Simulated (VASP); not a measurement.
# InP (P1) in VASP: further runs, part 2 of 2

VASP 6.6.1. Earlier steps stand in the parts before.

## (3) Single point, PBE

The input, INCAR:

```
SYSTEM = InP
ALGO     = Normal         ! electronic algorithm
EDIFF    = 1E-6           ! SCF threshold, eV
ENCUT    = 400            ! plane-wave cutoff, eV
GGA      = PE             ! functional
GGA_COMPAT= .FALSE.      
ISIF     = 2              ! what is computed and relaxed
ISMEAR   = -1             ! smearing method
ISYM     = -1           
LASPH    = .TRUE.         ! aspherical terms in the spheres
LCHARG   = .FALSE.        ! write CHGCAR
LREAL    = Auto         
LWAVE    = .FALSE.        ! write WAVECAR
NBANDS   = 86             ! bands
NELM     = 120            ! most SCF steps
PREC     = Accurate       ! precision mode
SIGMA    = 0.1034         ! smearing width, eV
```

The input, KPOINTS:

```
explicit points
4
Reciprocal
  0.25000000   0.25000000   0.25000000 2
  0.25000000   0.25000000   0.75000000 2
  0.25000000   0.75000000   0.25000000 2
  0.25000000   0.75000000   0.75000000 2
```

The input, POSCAR:

```
InP
1.0
   -6.0769621784     -6.0769621784      0.0000000000
    0.0000000000     -6.0769621784      6.0769621784
   -6.0769621784      0.0000000000      6.0769621784
In P
8 8
Direct
    0.4412370723     -0.0232705085      0.0281132242
    0.0163988185     -0.0681402957      0.0301185024
    0.4203020234      0.4764432318      0.0184467990
   -0.0308940544      0.4650902732      0.0066248561
    0.5339589757     -0.0187005442      0.4813932380
   -0.0067452288     -0.0154459576      0.5420755310
    0.5203704429      0.4591679886      0.4547833965
   -0.0344310190      0.4480913193      0.5797343963
    0.3313478743      0.3371150650      0.4259650503
    0.9097100389      0.3308398902      0.3746798866
    0.4360477196      0.8092925965      0.3713091235
    0.9250699338      0.8484964771      0.3728170315
    0.3338013205      0.3713266487      0.8613627741
    0.8569575303      0.3031578025      0.9213619133
    0.3797823538      0.8631189147      0.8663386155
    0.8628424608      0.8472172195      0.8777782128
```

Potentials or basis: VASP PAW PBE potentials, release 64 (In_d, P).

The run is started by

```bash
$ cat potpaw_PBE.64/In_d/POTCAR potpaw_PBE.64/P/POTCAR > POTCAR
$ mpirun -np 1 vasp_std > vasp.out
```

OUTCAR:

```text
SYSTEM = InP
   EDIFF = 1E-6
   ENCUT = 400
   GGA = PE
   ISIF = 2
   ISMEAR = -1
   ISYM = -1
   LASPH = .TRUE.
   LREAL = Auto
   NELM = 120
   PREC = Accurate

 ion  position               nearest neighbor table
   1  0.441  0.977  0.028-  15 2.40  11 2.54  13 2.78  16 2.96   2 3.85
   2  0.016  0.932  0.030-  12 2.44  15 2.58  14 2.62  16 2.76   3 3.72   1 3.85
   3  0.420  0.476  0.018-  13 2.47  15 2.80   9 2.89  14 3.09   2 3.72   4 3.98
   4  0.969  0.465  0.007-  14 2.54  13 2.57  10 2.63  16 2.69   8 3.76   7 3.85   3 3.98
   5  0.534  0.981  0.481-   9 2.58  11 2.69  15 2.71  12 2.75   7 3.94
   6  0.993  0.985  0.542-  16 2.38  10 2.46  12 2.66  11 3.13
   7  0.520  0.459  0.455-   9 2.48  11 2.50  10 2.77  13 2.88   4 3.85   5 3.94
   8  0.966  0.448  0.580-  14 2.41   9 2.58  10 2.73  12 2.90   4 3.76
   9  0.331  0.337  0.426-   7 2.48   8 2.58   5 2.58   3 2.89
  10  0.910  0.331  0.375-   6 2.46   4 2.63   8 2.73   7 2.77
  11  0.436  0.809  0.371-   7 2.50   1 2.54   5 2.69   6 3.13
  12  0.925  0.848  0.373-   2 2.44   6 2.66   5 2.75   8 2.90
  13  0.334  0.371  0.861-   3 2.47   4 2.57   1 2.78   7 2.88
  14  0.857  0.303  0.921-   8 2.41   4 2.54   2 2.62   3 3.09
  15  0.380  0.863  0.866-   1 2.40   2 2.58   5 2.71   3 2.80
  16  0.863  0.847  0.878-   6 2.38   4 2.69   2 2.76   1 2.96

IMPORTANT INFORMATION: All symmetrisations will be switched off!
NOSYMM: (Re-)initialisation of all symmetry stuff for point group C_1.

----------------------------------------------------------------------------------------

                                     Primitive cell

  volume of cell :     448.8380

  direct lattice vectors                    reciprocal lattice vectors
    -6.076962178 -6.076962178  0.000000000    -0.082277952 -0.082277952 -0.082277952
     0.000000000 -6.076962178  6.076962178     0.082277952 -0.082277952  0.082277952
    -6.076962178  0.000000000  6.076962178    -0.082277952  0.082277952  0.082277952

  length of vectors
     8.594122331  8.594122331  8.594122331     0.142509593  0.142509593  0.142509593

  position of ions in fractional coordinates (direct lattice)
     0.441237072  0.976729492  0.028113224
     0.016398819  0.931859704  0.030118502
     0.420302023  0.476443232  0.018446799
     0.969105946  0.465090273  0.006624856
     0.533958976  0.981299456  0.481393238
     0.993254771  0.984554042  0.542075531
[... 8 lines left out ...]
     0.379782354  0.863118915  0.866338615
     0.862842461  0.847217220  0.877778213

  ion indices of the primitive-cell ions
   primitive index   ion index
                 1           1
                 2           2
                 3           3
                 4           4
                 5           5
                 6           6
[... 8 lines left out ...]
                15          15
                16          16

----------------------------------------------------------------------------------------

 KPOINTS: explicit points

Read explicit list of k-points.

 Found      4 k-points:

 Following reciprocal coordinates:
            Coordinates               Weight
  0.250000  0.250000  0.250000      0.250000
  0.250000  0.250000  0.750000      0.250000
  0.250000  0.750000  0.250000      0.250000
  0.250000  0.750000  0.750000      0.250000
   k-points           NKPTS =      4   k-points in BZ     NKDIM =      4   number of bands    NBANDS=     86
   number of dos      NEDOS =    301   number of ions     NIONS =     16
   total plane-waves  NPLWV = 175616
   dimension x,y,z NGX =    56 NGY =   56 NGZ =   56
   dimension x,y,z NGXF=   112 NGYF=  112 NGZF=  112
   ions per type =               8   8
   NGX,Y,Z   is equivalent  to a cutoff of  10.83, 10.83, 10.83 a.u.
   NGXF,Y,Z  is equivalent  to a cutoff of  21.67, 21.67, 21.67 a.u.
 SYSTEM =  InP
   PREC   = accura    normal or accurate (medium, high low for compatibility)
   ISTART =      0    job   : 0-new  1-cont  2-samecut
   ICHARG =      2    charge: 1-file 2-atom 10-const
   ISPIN  =      1    spin polarized calculation?
   LNONCOLLINEAR =      F non collinear calculations
   LSORBIT =      F    spin-orbit coupling
   LASPH  =      T    aspherical Exc in radial PAW
   ENCUT  =  400.0 eV  29.40 Ry    5.42 a.u.  14.01 14.01 14.01*2*pi/ulx,y,z
   NELM   =    120;   NELMIN=  2; NELMDL= -5     # of ELM steps
   EDIFF  = 0.1E-05   stopping-criterion for ELM
   LREAL  =      T    real-space projection
   EDIFFG = 0.1E-04   stopping-criterion for IOM
   NSW    =      0    number of steps for IOM
   IBRION =     -1    ionic relax: 0-MD 1-quasi-New 2-CG
   NFREE  =      0    steps in history (QN), initial steepest desc. (CG)
   ISIF   =      2    stress and relaxation
   ISYM   =     -1    0-nonsym 1-usesym 2-fastsym
   POTIM  = 0.5000    time-step for ionic-motion
   TEBEG  =    0.0;   TEEND  =   0.0 temperature during run
   PSTRESS=    0.0 pullay stress
   NELECT =     144.0000    total number of electrons
   NUPDOWN=      -1.0000    fix difference up-down
   EMIN   =  10.00;   EMAX   =-10.00  energy-range for DOS
   EFERMI =   0.00;   METHOD = LEGACY
   ISMEAR =    -1;   SIGMA  =   0.10  broadening in eV -4-tet -1-fermi 0-gaus
   EFERMI_NEDOS =   21; number of points for ismear=-14 and -15
   IALGO  =     38    algorithm
   IMIX   =      4    mixing-type and parameters
     AMIX     =   0.40;   BMIX     =  1.00
     AMIX_MAG =   1.60;   BMIX_MAG =  1.00
  volume/ion in A,a.u.               =      28.05       189.31
  Fermi-wavevector in a.u.,A,eV,Ry     =   1.120725  2.117863 17.089257  1.256025
  Thomas-Fermi vector in A             =   2.257374
   LORBIT       =      0    0 simple, 1 ext, 2 COOP (PROOUT), +10 PAW based schemes
   GGA     = PE    functional components
   LHFCALC =     F    Hartree Fock is set to
   AEXX    =    0.0000 exact exchange contribution
   IVDW    =     0    specifies the selected vdW correction
   LEPSILON=     F    determine dielectric tensor
   LRPA    =     F    only Hartree local field effects (RPA)
 non-spin polarized calculation
  energy-cutoff  :      400.00
  volume of cell :      448.84
 maximum number of plane-waves:      8150
 NGX is ok and might be reduce to    56
   NGX = 29   NGY = 29   NGZ = 29

 number of electron     144.0000002 magnetization

 Free energy of the ion-electron system (eV)
  ---------------------------------------------------
  ext. energy  EPLUGINS =         0.00000000
  ---------------------------------------------------
  free energy    TOTEN  =       -63.88869917 eV

  energy without entropy =      -63.88010234  energy(sigma->0) =      -63.88440076

 E-fermi :   4.6978     XC(G=0):  -8.8461

 val. band max:        4.2444925482   @ k =   0.2500   0.2500   0.2500
 cond. band min:       5.1521136383   @ k =   0.2500   0.2500   0.2500
 fundamental gap:      0.9076210901
 Fermi energy:         4.6978269477

 k-point     1 :       0.2500    0.2500    0.2500
  band No.  band energies     occupation
      1     -10.2756      2.00000
      2     -10.2287      2.00000
      3     -10.1963      2.00000
      4     -10.1806      2.00000
      5     -10.1738      2.00000
      6     -10.1590      2.00000
[... 76 lines left out ...]
     83       7.0812      0.00000
     84       7.9346      0.00000

 k-point     2 :       0.2500    0.2500    0.7500
  band No.  band energies     occupation
      1     -10.2726      2.00000
      2     -10.2280      2.00000
      3     -10.1904      2.00000
      4     -10.1758      2.00000
      5     -10.1693      2.00000
      6     -10.1583      2.00000
[... 76 lines left out ...]
     83       7.6568      0.00000
     84       7.9813      0.00000

 k-point     3 :       0.2500    0.7500    0.2500
  band No.  band energies     occupation
      1     -10.2722      2.00000
      2     -10.2249      2.00000
      3     -10.1949      2.00000
      4     -10.1787      2.00000
      5     -10.1691      2.00000
      6     -10.1569      2.00000
[... 76 lines left out ...]
     83       7.6407      0.00000
     84       7.9459      0.00000

 k-point     4 :       0.2500    0.7500    0.7500
  band No.  band energies     occupation
      1     -10.2702      2.00000
      2     -10.2274      2.00000
      3     -10.1901      2.00000
      4     -10.1791      2.00000
      5     -10.1679      2.00000
      6     -10.1583      2.00000
[... 76 lines left out ...]
     83       7.6603      0.00000
     84       7.8386      0.00000
 [bands above 84 left out]

------------------------ aborting loop because EDIFF is reached ----------------------------------------

  FORCE on cell =-STRESS in cart. coord.  units (eV):
  Direction    XX          YY          ZZ          XY          YZ          ZX
  --------------------------------------------------------------------------------------
  -------------------------------------------------------------------------------------
  Total       -5.6663838     -5.2097756     -3.9426002     -2.4890001      1.3224884     -2.6246636
  in kB      -20.2267902    -18.5968765    -14.0735522     -8.8847641      4.7207703     -9.3690301
  external PRESSURE =     -17.6324063 kB  Pullay stress =       0.0000000 kB

 VOLUME and BASIS-vectors are now :
 -----------------------------------------------------------------------------
  energy-cutoff  :      400.00
  volume of cell :      448.84
      direct lattice vectors                 reciprocal lattice vectors
    -6.076962178 -6.076962178  0.000000000    -0.082277952 -0.082277952 -0.082277952
     0.000000000 -6.076962178  6.076962178     0.082277952 -0.082277952  0.082277952
    -6.076962178  0.000000000  6.076962178    -0.082277952  0.082277952  0.082277952

 POSITION                                       TOTAL-FORCE (eV/Angst)
 -----------------------------------------------------------------------------------
     -2.85222     -8.61693      6.10639        -0.865259     -1.585923      0.702073
     -0.28268     -5.76253      5.84591         1.304055     -0.266913     -0.840978
     -2.66626     -5.44949      3.00743        -1.230192     -0.876144      0.570260
     -5.92948     -8.71556      2.86659         0.031150     -0.593215      0.222512
     -6.17026     -9.20817      8.88873        -0.364436      0.247210     -0.513830
     -9.33014    -12.01907      9.27727         0.057962     -0.642879     -1.920619
[... 8 lines left out ...]
     -7.57263     -7.55306     10.50985         0.358331      1.225349     -1.529062
    -10.57769    -10.39197     10.48273        -1.105583      1.196736      1.290855
 -----------------------------------------------------------------------------------
    total drift:                                0.000707      0.005416     -0.003275

  FREE ENERGIE OF THE ION-ELECTRON SYSTEM (eV)
  ---------------------------------------------------
  free  energy   TOTEN  =       -63.8886991719 eV

  energy  without entropy=      -63.8801023401  energy(sigma->0) =      -63.88440076
```

Run time: 2.1 min. Hardware: 1 thread of Intel Xeon 6975P-C (Granite Rapids), shared host; peak memory 0.42 GiB.

Results:

```
Free energy            : -63.8887 eV
Pressure               : -1.8 GPa
Largest force          : 2.165 eV/Å
Band gap on the k mesh : 0.91 eV
```

Forces on the atoms (eV/Å):
```
In  -0.865 -1.586  0.702
In   1.304 -0.267 -0.841
In  -1.230 -0.876  0.570
In   0.031 -0.593  0.223
In  -0.364  0.247 -0.514
In   0.058 -0.643 -1.921
In  -1.235 -0.170  0.470
In   1.420 -1.089 -0.536
P    0.717 -0.662 -1.330
P    0.717 -0.012  1.103
P    0.840 -0.023  1.416
P   -0.663  1.844  0.920
P   -0.362  0.350 -1.199
P    0.380  1.057  1.176
P    0.358  1.225 -1.529
P   -1.106  1.197  1.291
```

Stress tensor (GPa, compression positive):
```
-2.02 -0.89 -0.94
-0.89 -1.86  0.47
-0.94  0.47 -1.41
```

Levels at points of the mesh, in eV from the valence-band top:
```tsv
k point	band 68	band 69	band 70	band 71	band 72	band 73	band 74	band 75	band 76	band 77
(0.25, 0.25, 0.25)	-1.00	-0.80	-0.62	-0.28	0.00	0.91	1.10	1.38	1.49	1.65
```

Caveat: the atoms stand as in a frame of molecular dynamics; spin-orbit coupling is left out, which moves the levels of the heavy elements; a shifted mesh leaves out Γ, where band edges can lie; forces of over 1 eV/Å act on the atoms, so gaps and moduli don't describe the material at rest.
